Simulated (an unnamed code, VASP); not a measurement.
# Al36Ga12HN48 (H transfer from N to N) in two plane-wave programs

Wanted: the spread between two codes on one cell, functional and k mesh. The cell is taken from a series of runs on this material, whose earlier steps may have relaxed, scaled, displaced or heated it; both programs get it as it stands.

Program: the unnamed code. Level of theory: plane waves, with VASP 6.6.1 beside it; PBEsol. Results are calculated unless marked as measured.

## (1) The structure

The cell holds 97 atoms: 36 Al, 12 Ga, 48 N and 1 H. Cell: a = 10.087 Å, b = 9.390 Å, c = 10.836 Å, α = 90.0°, β = 90.0°, γ = 90.0°. It derives from Al3GaN4 (Al3GaN4 (Pm)). Nearest the centre at fractional (0.437, 0.500, 0.502): H97 at 0.84 Å, Al26 at 1.26 Å, N86 at 1.49 Å, N59 at 1.51 Å, Al10 at 2.14 Å, Al30 at 2.57 Å, Al36 at 2.58 Å, N72 at 2.64 Å.

## (2) the unnamed code: single point, PBEsol

The unnamed code runs on its default PAW (the set named soft_2) files.

A single point takes one fixed geometry, so differences don't come from the geometry; what else differs is listed under the comparison.

The input, input.yaml:

```yaml
crystal:
  lattice:
    - [10.08692303, 0.0, 0.00025291]
    - [0.0, 9.39015873, 0.0]
    - [-0.00644803, 0.0, 10.83602103]
  atoms:
    - { symbol: Al, position: [0.25029415, 0.16643056, 0.08350801] }
    - { symbol: Al, position: [0.00064237, 0.16657843, 0.41710126] }
    - { symbol: Al, position: [0.00113406, 0.00012531, 0.16563849] }
    - { symbol: Ga, position: [0.24975383, -4.358e-05, 0.33265246] }
    - { symbol: "N", position: [0.05568866, 0.00014533, 0.33303161] }
    - { symbol: "N", position: [0.06180768, 0.16676711, 0.08342232] }
    - { symbol: "N", position: [0.31253617, 0.16672006, 0.42007483] }
    - { symbol: "N", position: [0.31219446, -3.183e-05, 0.16272258] }
    - { symbol: Al, position: [0.24989291, 0.16667881, 0.58315718] }
    - { symbol: Al, position: [0.00078054, 0.16646659, 0.91747738] }
    - { symbol: Al, position: [0.00121604, 0.00016626, 0.66587348] }
    - { symbol: Ga, position: [0.24958799, -0.00018469, 0.83294803] }
    - { symbol: "N", position: [0.05559193, 0.00010608, 0.83296421] }
    - { symbol: "N", position: [0.06121254, 0.16730629, 0.58355801] }
    - { symbol: "N", position: [0.31269279, 0.16649306, 0.9198778] }
    - { symbol: "N", position: [0.31189734, -6.064e-05, 0.66245102] }
    - { symbol: Al, position: [0.25036325, 0.50002411, 0.08361693] }
    - { symbol: Al, position: [-0.00155501, 0.50012656, 0.41609096] }
    - { symbol: Al, position: [0.00118549, 0.333451, 0.16509564] }
    - { symbol: Ga, position: [0.24940309, 0.33303837, 0.33276625] }
    - { symbol: "N", position: [0.05496213, 0.33385647, 0.33302566] }
    - { symbol: "N", position: [0.06188414, 0.50017759, 0.08326022] }
    - { symbol: "N", position: [0.31499108, 0.49987786, 0.42173066] }
    - { symbol: "N", position: [0.31206566, 0.33325017, 0.16270942] }
    - { symbol: Al, position: [0.24349378, 0.49995676, 0.58355212] }
    - { symbol: Al, position: [0.00055298, 0.50010876, 0.91751629] }
    - { symbol: Al, position: [-0.00103319, 0.33250883, 0.66606783] }
    - { symbol: Ga, position: [0.24917566, 0.33323743, 0.83334429] }
    - { symbol: "N", position: [0.05483026, 0.33347686, 0.83258941] }
    - { symbol: "N", position: [0.05751856, 0.50014308, 0.58323254] }
    - { symbol: "N", position: [0.31248202, 0.49986051, 0.91995019] }
    - { symbol: "N", position: [0.31334673, 0.33461613, 0.66211409] }
    - { symbol: Al, position: [0.25032515, 0.83358379, 0.08352858] }
    - { symbol: Al, position: [0.00066825, 0.83367383, 0.41709079] }
    - { symbol: Al, position: [0.00120348, 0.66685695, 0.16512248] }
    - { symbol: Ga, position: [0.24946106, 0.6667597, 0.33280194] }
    - { symbol: "N", position: [0.05504627, 0.66641386, 0.33304713] }
    - { symbol: "N", position: [0.06184392, 0.83354931, 0.08342625] }
    - { symbol: "N", position: [0.31250184, 0.83305817, 0.4200347] }
    - { symbol: "N", position: [0.31211255, 0.66666698, 0.16275192] }
    - { symbol: Al, position: [0.24988937, 0.83337636, 0.58316312] }
    - { symbol: Al, position: [0.00078838, 0.83372838, 0.91750521] }
    - { symbol: Al, position: [-0.00097054, 0.66776103, 0.66604457] }
    - { symbol: Ga, position: [0.24917078, 0.66656358, 0.83333223] }
    - { symbol: "N", position: [0.05480523, 0.66676573, 0.83258077] }
    - { symbol: "N", position: [0.06123734, 0.83303639, 0.58358488] }
    - { symbol: "N", position: [0.3127708, 0.83313864, 0.91995364] }
    - { symbol: "N", position: [0.31334529, 0.66521369, 0.66201136] }
    - { symbol: Al, position: [0.75113222, 0.1662427, 0.08336225] }
    - { symbol: Al, position: [0.49978067, 0.16607496, 0.41664477] }
    - { symbol: Al, position: [0.50077114, 0.00014217, 0.16593769] }
    - { symbol: Ga, position: [0.75005204, -7.923e-05, 0.33240876] }
    - { symbol: "N", position: [0.55560505, 9.745e-05, 0.33304327] }
    - { symbol: "N", position: [0.5623162, 0.16592179, 0.08345928] }
    - { symbol: "N", position: [0.81289467, 0.16632856, 0.4198157] }
    - { symbol: "N", position: [0.81244104, -6.86e-06, 0.16276858] }
    - { symbol: Al, position: [0.75127801, 0.16550347, 0.58281695] }
    - { symbol: Al, position: [0.50016327, 0.16527103, 0.9188101] }
    - { symbol: Al, position: [0.50027966, 0.00013143, 0.66570835] }
    - { symbol: Ga, position: [0.7501614, -6.207e-05, 0.83288264] }
    - { symbol: "N", position: [0.55549429, 0.00014147, 0.83254261] }
    - { symbol: "N", position: [0.56241282, 0.16519898, 0.58269874] }
    - { symbol: "N", position: [0.81310803, 0.1661772, 0.91994797] }
    - { symbol: "N", position: [0.81250768, -6.01e-06, 0.66281228] }
    - { symbol: Al, position: [0.75075618, 0.50003079, 0.08365295] }
    - { symbol: Al, position: [0.50152935, 0.5000887, 0.40289372] }
    - { symbol: Al, position: [0.50061004, 0.33220341, 0.163407] }
    - { symbol: Ga, position: [0.75097539, 0.33168278, 0.3315899] }
    - { symbol: "N", position: [0.55644147, 0.33126186, 0.3307435] }
    - { symbol: "N", position: [0.56178433, 0.50015109, 0.08358042] }
    - { symbol: "N", position: [0.80960391, 0.49993418, 0.41965096] }
    - { symbol: "N", position: [0.8124029, 0.33323291, 0.16219139] }
    - { symbol: Al, position: [0.75450904, 0.50009925, 0.58317631] }
    - { symbol: Al, position: [0.49978131, 0.5000813, 0.91823736] }
    - { symbol: Al, position: [0.50116744, 0.32144056, 0.67199191] }
    - { symbol: Ga, position: [0.7506293, 0.33299932, 0.83453095] }
    - { symbol: "N", position: [0.55606356, 0.33267989, 0.83529492] }
    - { symbol: "N", position: [0.55625931, 0.50015273, 0.58367552] }
    - { symbol: "N", position: [0.81284236, 0.49985518, 0.92026175] }
    - { symbol: "N", position: [0.8089679, 0.33357565, 0.66262811] }
    - { symbol: Al, position: [0.75116614, 0.83383101, 0.08335295] }
    - { symbol: Al, position: [0.49975804, 0.83411577, 0.41664706] }
    - { symbol: Al, position: [0.50065664, 0.6680528, 0.16341617] }
    - { symbol: Ga, position: [0.75100254, 0.66824823, 0.33156818] }
    - { symbol: "N", position: [0.55645013, 0.66894851, 0.33075203] }
    - { symbol: "N", position: [0.56235778, 0.83440436, 0.0834777] }
    - { symbol: "N", position: [0.81294405, 0.83347544, 0.4198212] }
    - { symbol: "N", position: [0.81241663, 0.66675104, 0.16217912] }
    - { symbol: Al, position: [0.75128015, 0.8345969, 0.5828058] }
    - { symbol: Al, position: [0.50021819, 0.83496114, 0.9188206] }
    - { symbol: Al, position: [0.50116926, 0.67894577, 0.67208931] }
    - { symbol: Ga, position: [0.75066491, 0.66680167, 0.83454088] }
    - { symbol: "N", position: [0.55610087, 0.66754819, 0.8353534] }
    - { symbol: "N", position: [0.56240336, 0.83510375, 0.58270205] }
    - { symbol: "N", position: [0.81310045, 0.83358459, 0.9199261] }
    - { symbol: "N", position: [0.80904509, 0.66646591, 0.66263613] }
    - { symbol: H, position: [0.45230605, 0.50094681, 0.57850057] }
basis:
  ecutwfc: 420
  xc_grid: 2
hamiltonian:
  xc: pbesol
kpoints:
  mp_grid: { grid: [2, 2, 2], shift: [0.5, 0.5, 0.5] }
magnetization:
  spin_polarized: true
  initial_magnetization: 1
  spin_locking: { lock_magnetization: hard }
scf:
  occupations: { method: fixed }
  max_iter: 120
output:
  forces: true
  eigenvalues: true
checkpoint:
  write: "../q0_M1.start.mesh.run"
  compress: false
  write_wavefunctions: false
  write_every: 100000
```

Launch:

```
$ dft run input.yaml --threads 32 --pin off --max-ram 84787MiB --backend cuda --events-out ev --progress --plain --runs-dir out --max-vram 78GiB
```

Numbers of over 12 decimals in the logs are rounded to 6 here.

What it wrote:

```text
Engine: dft, aarch64-unknown-linux-gnu
Pseudopotentials: kind: paw
Pseudopotential: Al, paw, valence charge 3, recommended cutoff 420 eV (normal), Al.paw
Pseudopotential: Ga, paw, valence charge 13, recommended cutoff 420 eV (normal), Ga.paw
Pseudopotential: N, paw, valence charge 5, recommended cutoff 420 eV (normal), N.paw
Pseudopotential: H, paw, valence charge 1, recommended cutoff 420 eV (normal), H.paw
Functional definition: PBEsol
  exchange = pbesol_x
  correlation = pbesol_c
[...]
Crystal: 97 atoms, lattice volume = 1026.364 Å³
Basis set: ecut = 420 eV, 20007 PW (Γ), exchange–correlation on 144×128×150 points (8 copies of the dense FFT grid, shifted against one another)
Bands: 350, of which v1, the nominal top of the filled ones, is band 253 counted from 1 (252 counted from 0)
Symmetry: 1 space group operations
Space group: P1 (ITA 1), of the structure as read, at distance tolerance 1.0e-4 Å
Magnetic group: BNS 1.1 (UNI 1), of the structure as read, at distance tolerance 1.0e-4 Å
k-points: 4 of 8 (time reversal used)
Non-local potential: Al, projectors of the file, l = 0: 2, l = 1: 2, l = 2: 1
Non-local potential: Ga, projectors of the file, l = 0: 2, l = 1: 2, l = 2: 3, l = 3: 1
Non-local potential: N, projectors of the file, l = 0: 2, l = 1: 2, l = 2: 1
Non-local potential: H, projectors of the file, l = 0: 2, l = 1: 1
PAW form: soft (Blöchl's): semilocal exchange-correlation on the pseudo side does not see the compensation charge
PAW frozen core: Al, regenerated for the run's functional, and the local potential with it (the file was generated under x = pbe(κ = 0.804, μ = 0.219515), c = pbe(β = 0.066725))
PAW frozen core: Ga, regenerated for the run's functional, and the local potential with it (the file was generated under x = pbe(κ = 0.804, μ = 0.219515), c = pbe(β = 0.066725))
PAW frozen core: N, regenerated for the run's functional, and the local potential with it (the file was generated under x = pbe(κ = 0.804, μ = 0.219515), c = pbe(β = 0.066725))
PAW one-centre angular grid: Al, 110 points (default); XC on 64 Gauss nodes
PAW one-centre angular grid: Ga, 590 points (default); XC on 64 Gauss nodes
PAW one-centre angular grid: N, 110 points (default); XC on 64 Gauss nodes
PAW one-centre angular grid: H, 110 points (default); XC on 64 Gauss nodes
Initial density: superposition of atomic densities (chi_scale 0.1, normalization cell, long waves kept (reshape's long-wave potential 0.15 eV rms))
Starting moments: Σ|m| = 1 μB on 97 of 97 sites
Initial wavefunctions: pseudopotential atomic-orbital guess
[...]
Functional: x = pbesol(κ = 0.804, μ = 0.123457), c = pbesol(β = 0.046)
SCF iter   1: F=—  HF=-82154.197749 eV  |F-HF|=—  |Δ(HF+E_count)|=         —  Δρ=6.18e-2 (↑6.13e-2 ↓6.18e-2)  dr2=1.74e2  dr2_m=7.28e-3  M=1.000 μB ∫|m|=1.021 μB  β_m=0.30  ethr=3.10e-3  ⟨swp⟩=5.0  Hψ=9304  notcnv=0  defer=752
preconditioner: auto → Resta (q_TF=auto, 2.424 Å⁻¹)  ε∞=3.7  [insulator: Δε(μ)=0.925 eV  Ē_g=15.811 eV  n_scr=252 (ndim 8)  ℏωp=26.0 eV  f_vac=0.000  ε∞_Penn≈3.7]
spin=Collinear: Resta preconditioning applied to the charge; magnetization (m = ρ↑ − ρ↓) channel mixes plain (no charge-response kernel on spin).
SCF iter   2: F=—  HF=-82114.589158 eV  |F-HF|=—  |Δ(HF+E_count)|=    3.96e1  Δρ=3.25e-2 (↑3.20e-2 ↓3.25e-2)  dr2=4.60e1  dr2_m=3.52e-3  M=1.000 μB ∫|m|=1.020 μB  β_m=0.44  ethr=3.10e-3  ⟨swp⟩=2.0  Hψ=5256  notcnv=0  defer=751
SCF iter   3: F=—  HF=-82100.992591 eV  |F-HF|=—  |Δ(HF+E_count)|=    1.36e1  Δρ=1.27e-2 (↑1.24e-2 ↓1.27e-2)  dr2=3.95e0  dr2_m=7.53e-4  M=1.000 μB ∫|m|=1.027 μB  β_m=0.69  ethr=3.10e-3  ⟨swp⟩=2.5  Hψ=4414  notcnv=0  defer=752
SCF iter   4: F=—  HF=-82099.969984 eV  |F-HF|=—  |Δ(HF+E_count)|=    1.02e0  Δρ=1.38e-3 (↑1.38e-3 ↓1.31e-3)  dr2=5.51e-2  dr2_m=1.82e-4  M=1.000 μB ∫|m|=1.038 μB  β_m=0.84  ethr=7.81e-4  ⟨swp⟩=3.0  Hψ=5214  notcnv=0  defer=758
SCF iter   5: F=—  HF=-82099.992223 eV  |F-HF|=—  |Δ(HF+E_count)|=   2.22e-2  Δρ=8.37e-4 (↑8.32e-4 ↓8.37e-4)  dr2=1.83e-2  dr2_m=2.72e-5  M=1.000 μB ∫|m|=1.037 μB  β_m=0.75  ethr=1.09e-5  ⟨swp⟩=3.0  Hψ=4104  notcnv=0  defer=764
[...]
SCF 1 converged in 11 iterations: F = -82099.984435 eV  dr2 = 3.48e-8
[...]
SCF converged after 11 iterations
[...]
k-point 3 ↓: bands = ["-8.5091", "-7.3899", "-7.1124", "-7.0577", "-6.9472", "-6.8018", "-6.7576", "-6.7077", "-6.5800", "-6.5561", "-6.4990", "-6.4683", "-6.4548", "-6.4341", "-6.4066", "-6.3972", "-6.3313", "-6.3033", "-6.2434", "-6.2296", "-6.2027", "-6.1872", "-6.1431", "-6.1291", "-6.1177", "-6.0970", "-6.0861", "-6.0677", "-6.0265", "-6.0152", "-6.0051", "-5.9829", "-5.9368", "-5.8846", "-5.8641", "-5.8356",  [...]
```

Elapsed: 3.8 s, on 1 × NVIDIA GB200 (shared by up to 2 runs) with 32 threads of Arm Neoverse V2, shared host; peak memory 1.4 GiB.

[end of part 1 of 2]

[Lines on the potential files, build, host, timing and source positions are cut from VASP's logs without a mark.]

[Logs are printed without paths, hosts, clocks, repeated set-up lines and the standing remarks that a program may print on its own settings, such as how far it seeks lower states.]

[Hosts, paths, dates, database ids (printed as entryN), source tags and the programs' standing remarks are cut or masked in the printed files.]

[VASP runs that did not converge can be left out without a line of their own.]
